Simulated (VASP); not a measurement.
# Hg4Pt (Im-3m) in VASP: a series of runs

Runs on Hg4Pt. Level: PBEsol. Tasks: single point.

All numbers are computed with VASP 6.6.1; they aren't measurements. Logs are shortened: lines on timing, memory, paths and dates and some standing lists are left out, and cuts for length are marked.

### Step 1. The cell of the first run

It takes space group Im-3m (No. 229, cubic). Conventional cell: a = 6.431 Å, b = 6.431 Å, c = 6.431 Å, α = 90.00°, β = 90.00°, γ = 90.00°. Within 3.7 Å of Hg (site symmetry -3m) lie 2 Pt at 2.78 Å and 6 Hg at 3.22 Å. Within 3.7 Å of Pt (site symmetry m-3m) lie 8 Hg at 2.78 Å.

### Step 2. Single point, PBEsol (26.60 Å³/atom)

Contents of INCAR:

```
PREC = Accurate ; ENCUT = 520
EDIFF = 1E-6 ; ISMEAR = 0
SIGMA = 0.1 ; LREAL = F
LASPH = T ; NELM = 80
ALGO = Fast ; ISIF = 2
LWAVE = F ; LCHARG = F
GGA = PS ; NBANDS = 37
```

Contents of KPOINTS:

```
regular mesh
0
Gamma
  8 8 8
```

Contents of POSCAR:

```
Hg4Pt
1.0
   -3.2154689751      3.2154689751      3.2154689751
    3.2154689751     -3.2154689751      3.2154689751
    3.2154689751      3.2154689751     -3.2154689751
Hg Pt
4 1
Direct
    0.5000000000      0.5000000000      0.5000000000
    0.5000000000      0.0000000000      0.0000000000
    0.0000000000      0.0000000000      0.5000000000
    0.0000000000      0.5000000000      0.0000000000
    0.0000000000      0.0000000000      0.0000000000
```

Potentials or basis: VASP PAW PBE potentials, release 64 (Hg, Pt).

Started as:

```sh
> cat potpaw_PBE.64/Hg/POTCAR potpaw_PBE.64/Pt/POTCAR > POTCAR
> mpirun -np 1 vasp_std > vasp.out
```

OUTCAR:

```text
PREC = Accurate
   ENCUT = 520
   EDIFF = 1E-6
   ISMEAR = 0
   LREAL = F
   LASPH = T
   NELM = 80
   ISIF = 2
   GGA = PS

 ion  position               nearest neighbor table
   1  0.500  0.500  0.500-   5 2.78   5 2.78   4 3.22   2 3.22   2 3.22   4 3.22   3 3.22   3 3.22

   2  0.500  0.000  0.000-   5 2.78   5 2.78   4 3.22   1 3.22   1 3.22   3 3.22   3 3.22   4 3.22

   3  0.000  0.000  0.500-   5 2.78   5 2.78   4 3.22   1 3.22   2 3.22   4 3.22   2 3.22   1 3.22

   4  0.000  0.500  0.000-   5 2.78   5 2.78   3 3.22   1 3.22   2 3.22   3 3.22   1 3.22   2 3.22

   5  0.000  0.000  0.000-   1 2.78   2 2.78   3 2.78   4 2.78   3 2.78   4 2.78   2 2.78   1 2.78

  LATTYP: Found a body centered cubic cell.
 ALAT       =     6.4309379502

  Lattice vectors:

 A1 = (  -3.2154689751,   3.2154689751,   3.2154689751)
 A2 = (   3.2154689751,  -3.2154689751,   3.2154689751)
 A3 = (   3.2154689751,   3.2154689751,  -3.2154689751)

Analysis of symmetry for initial positions (statically):
=====================================================================
 Subroutine PRICEL returns:
 Original cell was already a primitive cell.

 Routine SETGRP: Setting up the symmetry group for a
 body centered cubic supercell.

 Subroutine GETGRP returns: Found 48 space group operations
 (whereof 48 operations were pure point group operations)
 out of a pool of 48 trial point group operations.

The static configuration has the point symmetry O_h .

Analysis of symmetry for dynamics (positions and initial velocities):
=====================================================================
 Subroutine PRICEL returns:
 Original cell was already a primitive cell.

 Routine SETGRP: Setting up the symmetry group for a
 body centered cubic supercell.

 Subroutine GETGRP returns: Found 48 space group operations
 (whereof 48 operations were pure point group operations)
 out of a pool of 48 trial point group operations.

The dynamic configuration has the point symmetry O_h .

 Subroutine INISYM returns: Found 48 space group operations
 (whereof 48 operations are pure point group operations),
 and found     1 'primitive' translations

----------------------------------------------------------------------------------------

                                     Primitive cell

[... 95 lines left out ...]
   NELM   =     80;   NELMIN=  2; NELMDL= -5     # of ELM steps
   EDIFF  = 0.1E-05   stopping-criterion for ELM
   LREAL  =      F    real-space projection
   EDIFFG = 0.1E-04   stopping-criterion for IOM
   NSW    =      0    number of steps for IOM
   IBRION =     -1    ionic relax: 0-MD 1-quasi-New 2-CG
   NFREE  =      0    steps in history (QN), initial steepest desc. (CG)
   ISIF   =      2    stress and relaxation
   ISYM   =      2    0-nonsym 1-usesym 2-fastsym
   POTIM  = 0.5000    time-step for ionic-motion
   TEBEG  =    0.0;   TEEND  =   0.0 temperature during run
   PSTRESS=    0.0 pullay stress
   NELECT =      58.0000    total number of electrons
   NUPDOWN=      -1.0000    fix difference up-down
   EMIN   =  10.00;   EMAX   =-10.00  energy-range for DOS
   EFERMI =   0.00;   METHOD = LEGACY
   ISMEAR =     0;   SIGMA  =   0.10  broadening in eV -4-tet -1-fermi 0-gaus
   EFERMI_NEDOS =   21; number of points for ismear=-14 and -15
   IALGO  =     68    algorithm
   IMIX   =      4    mixing-type and parameters
     AMIX     =   0.40;   BMIX     =  1.00
     AMIX_MAG =   1.60;   BMIX_MAG =  1.00
  volume/ion in A,a.u.               =      26.60       179.48
  Fermi-wavevector in a.u.,A,eV,Ry     =   1.241518  2.346130 20.971585  1.541368
  Thomas-Fermi vector in A             =   2.375913
   LORBIT       =      0    0 simple, 1 ext, 2 COOP (PROOUT), +10 PAW based schemes
   GGA     = PS    functional components
   LHFCALC =     F    Hartree Fock is set to
   AEXX    =    0.0000 exact exchange contribution
   IVDW    =     0    specifies the selected vdW correction
   LEPSILON=     F    determine dielectric tensor
   LRPA    =     F    only Hartree local field effects (RPA)
 non-spin polarized calculation
 RMM-DIIS sequential band-by-band and
 Gauss-broadening in eV      SIGMA  =   0.10
  energy-cutoff  :      520.00
  volume of cell :      132.98
 maximum number of plane-waves:      3604
 NGX is ok and might be reduce to    42
   NGX = 21   NGY = 21   NGZ = 21

 number of electron      58.0000004 magnetization

 Free energy of the ion-electron system (eV)
  ---------------------------------------------------
  ext. energy  EPLUGINS =         0.00000000
  ---------------------------------------------------
  free energy    TOTEN  =        -9.60640414 eV

  energy without entropy =       -9.60019261  energy(sigma->0) =       -9.60329837

 E-fermi :   2.5524     XC(G=0): -10.1800

 val. band max:        2.4932368528   @ k =   0.0000   0.0000   0.0000
 cond. band min:       2.5860342570   @ k =   0.1250   0.0000   0.0000
 fundamental gap:      0.0927974042
 Fermi energy:         2.5523747853

 k-point     1 :       0.0000    0.0000    0.0000
  band No.  band energies     occupation
      1      -6.4823      2.00000
      2      -5.4181      2.00000
      3      -5.4181      2.00000
      4      -5.3014      2.00000
      5      -5.3014      2.00000
      6      -5.3014      2.00000
[... 949 lines left out ...]
     36       9.6446      0.00000
     37       9.9362      0.00000

 [... further k-points ...]

------------------------ aborting loop because EDIFF is reached ----------------------------------------

  FORCE on cell =-STRESS in cart. coord.  units (eV):
  Direction    XX          YY          ZZ          XY          YZ          ZX
  --------------------------------------------------------------------------------------
  -------------------------------------------------------------------------------------
  Total       -4.6113065     -4.6113065     -4.6113065      0.0000000      0.0000000      0.0000000
  in kB      -55.5573610    -55.5573610    -55.5573610      0.0000000      0.0000000      0.0000000
  external PRESSURE =     -55.5573610 kB  Pullay stress =       0.0000000 kB

 VOLUME and BASIS-vectors are now :
 -----------------------------------------------------------------------------
  energy-cutoff  :      520.00
  volume of cell :      132.98
      direct lattice vectors                 reciprocal lattice vectors
    -3.215468975  3.215468975  3.215468975     0.000000000  0.155498313  0.155498313
     3.215468975 -3.215468975  3.215468975     0.155498313  0.000000000  0.155498313
     3.215468975  3.215468975 -3.215468975     0.155498313  0.155498313  0.000000000

 POSITION                                       TOTAL-FORCE (eV/Angst)
 -----------------------------------------------------------------------------------
      1.60773      1.60773      1.60773         0.000000     -0.000000     -0.000000
     -1.60773      1.60773      1.60773        -0.000000      0.000000     -0.000000
      1.60773      1.60773     -1.60773        -0.000000      0.000000     -0.000000
      1.60773     -1.60773      1.60773        -0.000000     -0.000000      0.000000
      0.00000      0.00000      0.00000         0.000000     -0.000000     -0.000000
 -----------------------------------------------------------------------------------
    total drift:                               -0.000000     -0.000000      0.000000

  FREE ENERGIE OF THE ION-ELECTRON SYSTEM (eV)
  ---------------------------------------------------
  free  energy   TOTEN  =        -9.6064041361 eV

  energy  without entropy=       -9.6001926135  energy(sigma->0) =       -9.60329837
```

stdout:

```text
POSCAR found type information on POSCAR HgPt
 POSCAR found :  2 types and       5 ions
 scaLAPACK will be used
 -----------------------------------------------------------------------------
|                                                                             |
|                                                                             |
|     You enforced a specific xc type in the INCAR file but a different       |
|     I HOPE YOU KNOW WHAT YOU ARE DOING!                                     |
|                                                                             |
 -----------------------------------------------------------------------------

 LDA part: xc-table for (Slater+PW92), standard interpolation
 POSCAR, INCAR and KPOINTS ok, starting setup
 FFT: planning ... GRIDC
 FFT: planning ... GRID_SOFT
 FFT: planning ... GRID
 WAVECAR not read
 entering main loop
```

It took 68 s on 1 thread of Intel Xeon 6975P-C (Granite Rapids), shared host; peak memory 0.32 GiB.

Results:

```yaml
Free_energy: -9.6064 eV
Pressure: -5.6 GPa
Band_gap_on_the_k_mesh: zero (bands 29 and 30 overlap by 0.58 eV)
```

Caveat: the cell stands under tension; the PAW data sets were made with another functional, which shifts forces and pressure a little; spin-orbit coupling is left out, which moves the levels of the heavy elements.

### Step 3. Single point, PBEsol

This run uses another cell than the first one, of 23.83 Å³/atom.

Contents of INCAR:

```
  PREC = Accurate
  ENCUT = 500
  EDIFF = 1E-6
  ISMEAR = 0
  SIGMA = 0.1
  LREAL = False
  LASPH = True
  NELM = 120
  ALGO = Normal
  ISIF = 2
  LWAVE = False
  LCHARG = True
  GGA = PS
  LELF = True
  LVHAR = True
  NBANDS = 37
  GGA_COMPAT = False
```

Contents of KPOINTS:

```
Automatic mesh
0
Gamma
  8 8 8
```

POSCAR, as its differences from that of step 2:

```diff
@@ -2,5 +2,5 @@
 1.0
-   -3.2154689751      3.2154689751      3.2154689751
-    3.2154689751     -3.2154689751      3.2154689751
-    3.2154689751      3.2154689751     -3.2154689751
+   -3.1000500000      3.1000500000      3.1000500000
+    3.1000500000     -3.1000500000      3.1000500000
+    3.1000500000      3.1000500000     -3.1000500000
 Hg Pt
```

Potentials or basis: VASP PAW PBE potentials, release 64 (Hg, Pt).

Started as:

```sh
> cat potpaw_PBE.64/Hg/POTCAR potpaw_PBE.64/Pt/POTCAR > POTCAR
> mpirun -np 1 vasp_std > vasp.out
```

Wall time 84 s (1 thread of Intel Xeon 8481C, shared host); peak memory 0.3 GiB.

Results (log left out):

```
Free energy            : -9.8031 eV
Pressure               : 1.8 GPa
Band gap on the k mesh : zero (bands 29 and 30 overlap by 0.65 eV)
```

Levels at points of the mesh, in eV from the Fermi level:
```
           k point  band 27  band 28  band 29  band 30  band 31  band 32
(0.00, 0.00, 0.00)    -0.09    -0.09    -0.09     1.02     1.02     1.02
(0.50, 0.00, 0.00)    -2.57    -2.49     0.07     0.66     1.20     3.50
(0.50, 0.50, 0.50)    -3.60    -3.60    -3.60    -0.53    -0.53     2.88
```

Caveat: the PAW data sets were made with another functional, which shifts forces and pressure a little; spin-orbit coupling is left out, which moves the levels of the heavy elements.

The gap in the log of VASP goes by the Fermi energy; the results here count the filled bands.